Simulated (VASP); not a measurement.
# ScPd3 (Pm-3m) in VASP: notebook

Runs on ScPd3. Level: r2SCAN. Tasks: single point.

Program: VASP 6.6.1. These are calculated values, not measurements. Logs are shortened: lines on timing, memory, paths and dates and some standing lists are left out, and cuts for length are marked.

## (1) Starting point

The structure is cubic, space group Pm-3m (No. 221). Conventional cell: a = 3.901 Å, b = 3.901 Å, c = 3.901 Å, α = 90.00°, β = 90.00°, γ = 90.00°. Sc (site symmetry m-3m) is surrounded by 12 Pd at 2.76 Å. Around Pd (site symmetry 4/mmm) lie 4 Sc at 2.76 Å and 8 Pd at 2.76 Å.

## (2) Single point, r2SCAN

File POSCAR:

```
ScPd3
1.0
    3.9007118849      0.0000000000      0.0000000000
    0.0000000000      3.9007118849      0.0000000000
    0.0000000000      0.0000000000      3.9007118849
Sc Pd
1 3
Direct
    0.0000000000      0.0000000000      0.0000000000
    0.0000000000      0.5000000000      0.5000000000
    0.5000000000      0.0000000000      0.5000000000
    0.5000000000      0.5000000000      0.0000000000
```

File INCAR.step1:

```
SYSTEM = ScPd3
PREC = Accurate ; ENCUT = 520
ISMEAR = 1 ; SIGMA = 0.1
LREAL = .FALSE. ; LASPH = .TRUE.
NELM = 60 ; NBANDS = 28
GGA = PE ; ALGO = Normal
EDIFF = 1E-4 ; LWAVE = .TRUE.
LCHARG = .FALSE.
```

File INCAR.step2:

```
SYSTEM = ScPd3
PREC = Accurate ; ENCUT = 520
EDIFF = 1E-6 ; ISMEAR = 1
SIGMA = 0.1 ; LREAL = .FALSE.
LASPH = .TRUE. ; NELM = 60
ALGO = Normal ; ISIF = 2
LWAVE = .FALSE. ; LCHARG = .TRUE.
METAGGA = R2SCAN ; LMIXTAU = .TRUE.
LELF = .TRUE. ; LVHAR = .TRUE.
NBANDS = 28 ; ISTART = 1
```

File KPOINTS:

```
Automatic mesh
0
G
  6 6 6
  0 0 0
```

Potentials or basis: VASP PAW PBE potentials, release 64 (Sc_sv, Pd).

Command:

```bash
> cat potpaw_PBE.64/Sc_sv/POTCAR potpaw_PBE.64/Pd/POTCAR > POTCAR
> cp INCAR.step1 INCAR
> mpirun -np 1 vasp_std > vasp.out
> cp INCAR.step2 INCAR
> mpirun -np 1 vasp_std > vasp.out
```

OUTCAR:

```text
SYSTEM = ScPd3
   PREC = Accurate
   ENCUT = 520
   EDIFF = 1E-6
   ISMEAR = 1
   LREAL = .FALSE.
   LASPH = .TRUE.
   NELM = 60
   ISIF = 2
   METAGGA = R2SCAN
   ISTART = 1

 ion  position               nearest neighbor table
   1  0.000  0.000  0.000-   2 2.76   3 2.76   4 2.76   2 2.76   3 2.76   2 2.76   4 2.76   2 2.76
                             3 2.76   4 2.76   3 2.76   4 2.76
   2  0.000  0.500  0.500-   1 2.76   3 2.76   4 2.76   1 2.76   4 2.76   1 2.76   3 2.76   1 2.76
                             3 2.76   4 2.76   4 2.76   3 2.76
   3  0.500  0.000  0.500-   1 2.76   2 2.76   4 2.76   1 2.76   4 2.76   2 2.76   4 2.76   4 2.76
                             1 2.76   2 2.76   1 2.76   2 2.76
   4  0.500  0.500  0.000-   1 2.76   2 2.76   3 2.76   2 2.76   3 2.76   1 2.76   3 2.76   3 2.76
                             1 2.76   2 2.76   2 2.76   1 2.76

  LATTYP: Found a simple cubic cell.
 ALAT       =     3.9007118849

  Lattice vectors:

 A1 = (   3.9007118849,   0.0000000000,   0.0000000000)
 A2 = (   0.0000000000,   3.9007118849,   0.0000000000)
 A3 = (   0.0000000000,   0.0000000000,   3.9007118849)

Analysis of symmetry for initial positions (statically):
=====================================================================
 Subroutine PRICEL returns:
 Original cell was already a primitive cell.

 Routine SETGRP: Setting up the symmetry group for a
 simple cubic supercell.

 Subroutine GETGRP returns: Found 48 space group operations
 (whereof 48 operations were pure point group operations)
 out of a pool of 48 trial point group operations.

The static configuration has the point symmetry O_h .

Analysis of symmetry for dynamics (positions and initial velocities):
=====================================================================
 Subroutine PRICEL returns:
 Original cell was already a primitive cell.

 Routine SETGRP: Setting up the symmetry group for a
 simple cubic supercell.

 Subroutine GETGRP returns: Found 48 space group operations
 (whereof 48 operations were pure point group operations)
 out of a pool of 48 trial point group operations.

The dynamic configuration has the point symmetry O_h .

 Subroutine INISYM returns: Found 48 space group operations
 (whereof 48 operations are pure point group operations),
 and found     1 'primitive' translations

----------------------------------------------------------------------------------------

                                     Primitive cell

  volume of cell :      59.3515
[... 89 lines left out ...]
   LREAL  =      F    real-space projection
   EDIFFG = 0.1E-04   stopping-criterion for IOM
   NSW    =      0    number of steps for IOM
   IBRION =     -1    ionic relax: 0-MD 1-quasi-New 2-CG
   NFREE  =      0    steps in history (QN), initial steepest desc. (CG)
   ISIF   =      2    stress and relaxation
   ISYM   =      2    0-nonsym 1-usesym 2-fastsym
   POTIM  = 0.5000    time-step for ionic-motion
   TEBEG  =    0.0;   TEEND  =   0.0 temperature during run
   PSTRESS=    0.0 pullay stress
   NELECT =      41.0000    total number of electrons
   NUPDOWN=      -1.0000    fix difference up-down
   EMIN   =  10.00;   EMAX   =-10.00  energy-range for DOS
   EFERMI =   0.00;   METHOD = LEGACY
   ISMEAR =     1;   SIGMA  =   0.10  broadening in eV -4-tet -1-fermi 0-gaus
   EFERMI_NEDOS =   21; number of points for ismear=-14 and -15
   IALGO  =     38    algorithm
   IMIX   =      4    mixing-type and parameters
     AMIX     =   0.40;   BMIX     =  1.00
     AMIX_MAG =   1.60;   BMIX_MAG =  1.00
  volume/ion in A,a.u.               =      14.84       100.13
  Fermi-wavevector in a.u.,A,eV,Ry     =   1.447190  2.734793 28.495486  2.094359
  Thomas-Fermi vector in A             =   2.565173
   LORBIT       =      0    0 simple, 1 ext, 2 COOP (PROOUT), +10 PAW based schemes
   METAGGA = R2SCAN    functional components
   LHFCALC =     F    Hartree Fock is set to
   AEXX    =    0.0000 exact exchange contribution
   IVDW    =     0    specifies the selected vdW correction
   LEPSILON=     F    determine dielectric tensor
   LRPA    =     F    only Hartree local field effects (RPA)
 non-spin polarized calculation
 Methfessel and Paxton  Order N= 1 SIGMA  =   0.10
  energy-cutoff  :      520.00
  volume of cell :       59.35
 maximum number of plane-waves:      1628
 NGX is ok and might be reduce to    30
   NGX = 15   NGY = 15   NGZ = 15

 number of electron      41.0000020 magnetization

 Free energy of the ion-electron system (eV)
  ---------------------------------------------------
  ext. energy  EPLUGINS =         0.00000000
  ---------------------------------------------------
  free energy    TOTEN  =       -83.54752989 eV

  energy without entropy =      -83.54741708  energy(sigma->0) =      -83.54749229

 E-fermi :   9.2478     XC(G=0): -13.8972

 val. band max:        9.1583865980   @ k =   0.3333   0.1667   0.0000
 cond. band min:       9.2619748343   @ k =   0.5000   0.3333   0.3333
 fundamental gap:      0.1035882363
 Fermi energy:         9.2478018177

 k-point     1 :       0.0000    0.0000    0.0000
  band No.  band energies     occupation
      1     -42.0394      2.00000
      2     -19.7235      2.00000
      3     -19.7235      2.00000
      4     -19.7235      2.00000
      5       1.9894      2.00000
      6       3.6690      2.00000
[... 609 lines left out ...]
     27      13.2189      0.00000
     28      13.2189      0.00000

------------------------ aborting loop because EDIFF is reached ----------------------------------------

  FORCE on cell =-STRESS in cart. coord.  units (eV):
  Direction    XX          YY          ZZ          XY          YZ          ZX
  --------------------------------------------------------------------------------------
  -------------------------------------------------------------------------------------
  Total        4.1935099      4.1935099      4.1935099      0.0000000     -0.0000000     -0.0000000
  in kB      113.2026601    113.2026601    113.2026601      0.0000000     -0.0000000     -0.0000000
  external PRESSURE =     113.2026601 kB  Pullay stress =       0.0000000 kB

 VOLUME and BASIS-vectors are now :
 -----------------------------------------------------------------------------
  energy-cutoff  :      520.00
  volume of cell :       59.35
      direct lattice vectors                 reciprocal lattice vectors
     3.900711885  0.000000000  0.000000000     0.256363461  0.000000000  0.000000000
     0.000000000  3.900711885  0.000000000     0.000000000  0.256363461  0.000000000
     0.000000000  0.000000000  3.900711885     0.000000000  0.000000000  0.256363461

 POSITION                                       TOTAL-FORCE (eV/Angst)
 -----------------------------------------------------------------------------------
      0.00000      0.00000      0.00000         0.000000      0.000000      0.000000
      0.00000      1.95036      1.95036         0.000000      0.000000      0.000000
      1.95036      0.00000      1.95036         0.000000      0.000000      0.000000
      1.95036      1.95036      0.00000         0.000000      0.000000      0.000000
 -----------------------------------------------------------------------------------
    total drift:                                0.000000      0.000000     -0.000000

  FREE ENERGIE OF THE ION-ELECTRON SYSTEM (eV)
  ---------------------------------------------------
  free  energy   TOTEN  =       -83.5475298922 eV

  energy  without entropy=      -83.5474170831  energy(sigma->0) =      -83.54749229
```

OUTCAR.step1:

```text
SYSTEM = ScPd3
   PREC = Accurate
   ENCUT = 520
   ISMEAR = 1
   LREAL = .FALSE.
   LASPH = .TRUE.
[... 847 lines left out ...]
      0.00000      1.95036      1.95036         0.000000      0.000000      0.000000
      1.95036      0.00000      1.95036         0.000000      0.000000      0.000000
      1.95036      1.95036      0.00000         0.000000      0.000000      0.000000
 -----------------------------------------------------------------------------------
    total drift:                                0.000000      0.000000     -0.000000

  FREE ENERGIE OF THE ION-ELECTRON SYSTEM (eV)
  ---------------------------------------------------
  free  energy   TOTEN  =       -25.0206811561 eV

  energy  without entropy=      -25.0190749747  energy(sigma->0) =      -25.02014576
```

Run time: 2 min. Hardware: 1 thread of AMD EPYC 7R43 (Zen 3), shared host; peak memory 0.15 GiB.

What came out:

```
Free energy            : -83.5475 eV
Pressure               : 11.3 GPa
Band gap on the k mesh : none (metal or under the smearing width)
```

Caveat: the PAW data sets were made with another functional, which shifts forces and pressure a little.

## (3) Single point, r2SCAN

This run uses another cell than the first one, of 15.15 Å³/atom, 1.021 times its volume.

File POSCAR:

```
ScPd3
1.0
    3.9281825920      0.0000000000      0.0000000000
    0.0000000000      3.9281825920      0.0000000000
    0.0000000000      0.0000000000      3.9281825920
Sc Pd
1 3
Direct
    0.0000000000      0.0000000000      0.0000000000
    0.0000000000      0.5000000000      0.5000000000
    0.5000000000      0.0000000000      0.5000000000
    0.5000000000      0.5000000000      0.0000000000
```

File INCAR.step1:

```
PREC     = Accurate       # precision mode
ENCUT    = 520            # plane-wave cutoff, eV
ISMEAR   = 1              # smearing method
SIGMA    = 0.1            # smearing width, eV
LREAL    = F              # projectors in reciprocal space
LASPH    = T              # aspherical terms in the spheres
NELM     = 100            # most SCF steps
NBANDS   = 28             # bands
GGA      = PE             # functional
ALGO     = Normal         # electronic algorithm
EDIFF    = 1E-4           # SCF threshold, eV
LWAVE    = T              # write WAVECAR
LCHARG   = F              # write CHGCAR
```

File INCAR.step2:

```
PREC     = Accurate       # precision mode
ENCUT    = 520            # plane-wave cutoff, eV
EDIFF    = 1E-7           # SCF threshold, eV
ISMEAR   = 1              # smearing method
SIGMA    = 0.1            # smearing width, eV
LREAL    = F              # projectors in reciprocal space
LASPH    = T              # aspherical terms in the spheres
NELM     = 100            # most SCF steps
ALGO     = Normal         # electronic algorithm
ISIF     = 2              # what is computed and relaxed
LWAVE    = F              # write WAVECAR
LCHARG   = F              # write CHGCAR
METAGGA  = R2SCAN         # meta-GGA
LMIXTAU  = T            
NBANDS   = 28             # bands
ISTART   = 1
```

File KPOINTS:

```
regular mesh
0
Gamma
  6 6 6
```

Potentials or basis: VASP PAW PBE potentials, release 64 (Sc_sv, Pd).

Command:

```bash
> cat potpaw_PBE.64/Sc_sv/POTCAR potpaw_PBE.64/Pd/POTCAR > POTCAR
> cp INCAR.step1 INCAR
> mpirun -np 1 vasp_std > vasp.out
> cp INCAR.step2 INCAR
> mpirun -np 1 vasp_std > vasp.out
```

Wall time 2.4 min (1 thread of AMD EPYC 7R43 (Zen 3), shared host); peak memory 0.15 GiB.

The run converged. Its results:

```
Free energy            : -83.6199 eV
Pressure               : 7.0 GPa
Band gap on the k mesh : none (metal or under the smearing width)
```

Levels at points of the mesh, in eV from the Fermi level:
```
           k point  band 16  band 17  band 18  band 19  band 20  band 21  band 22  band 23  band 24  band 25
(0.00, 0.00, 0.00)    -1.10    -0.41     0.09     0.09     0.09     3.22     3.22     3.56     3.56     3.56
(0.50, 0.00, 0.00)    -1.86    -1.86    -1.74    -1.69    -0.93     0.09     1.90     1.90     2.54     3.10
(0.50, 0.50, 0.00)    -2.30    -2.14    -2.14    -1.72    -1.48    -0.78     2.27     2.27     2.40     2.40
(0.50, 0.50, 0.50)    -2.12    -0.29    -0.29    -0.29     1.01     1.14     1.14     1.14     2.71     2.71
```

Caveat: the PAW data sets were made with another functional, which shifts forces and pressure a little.
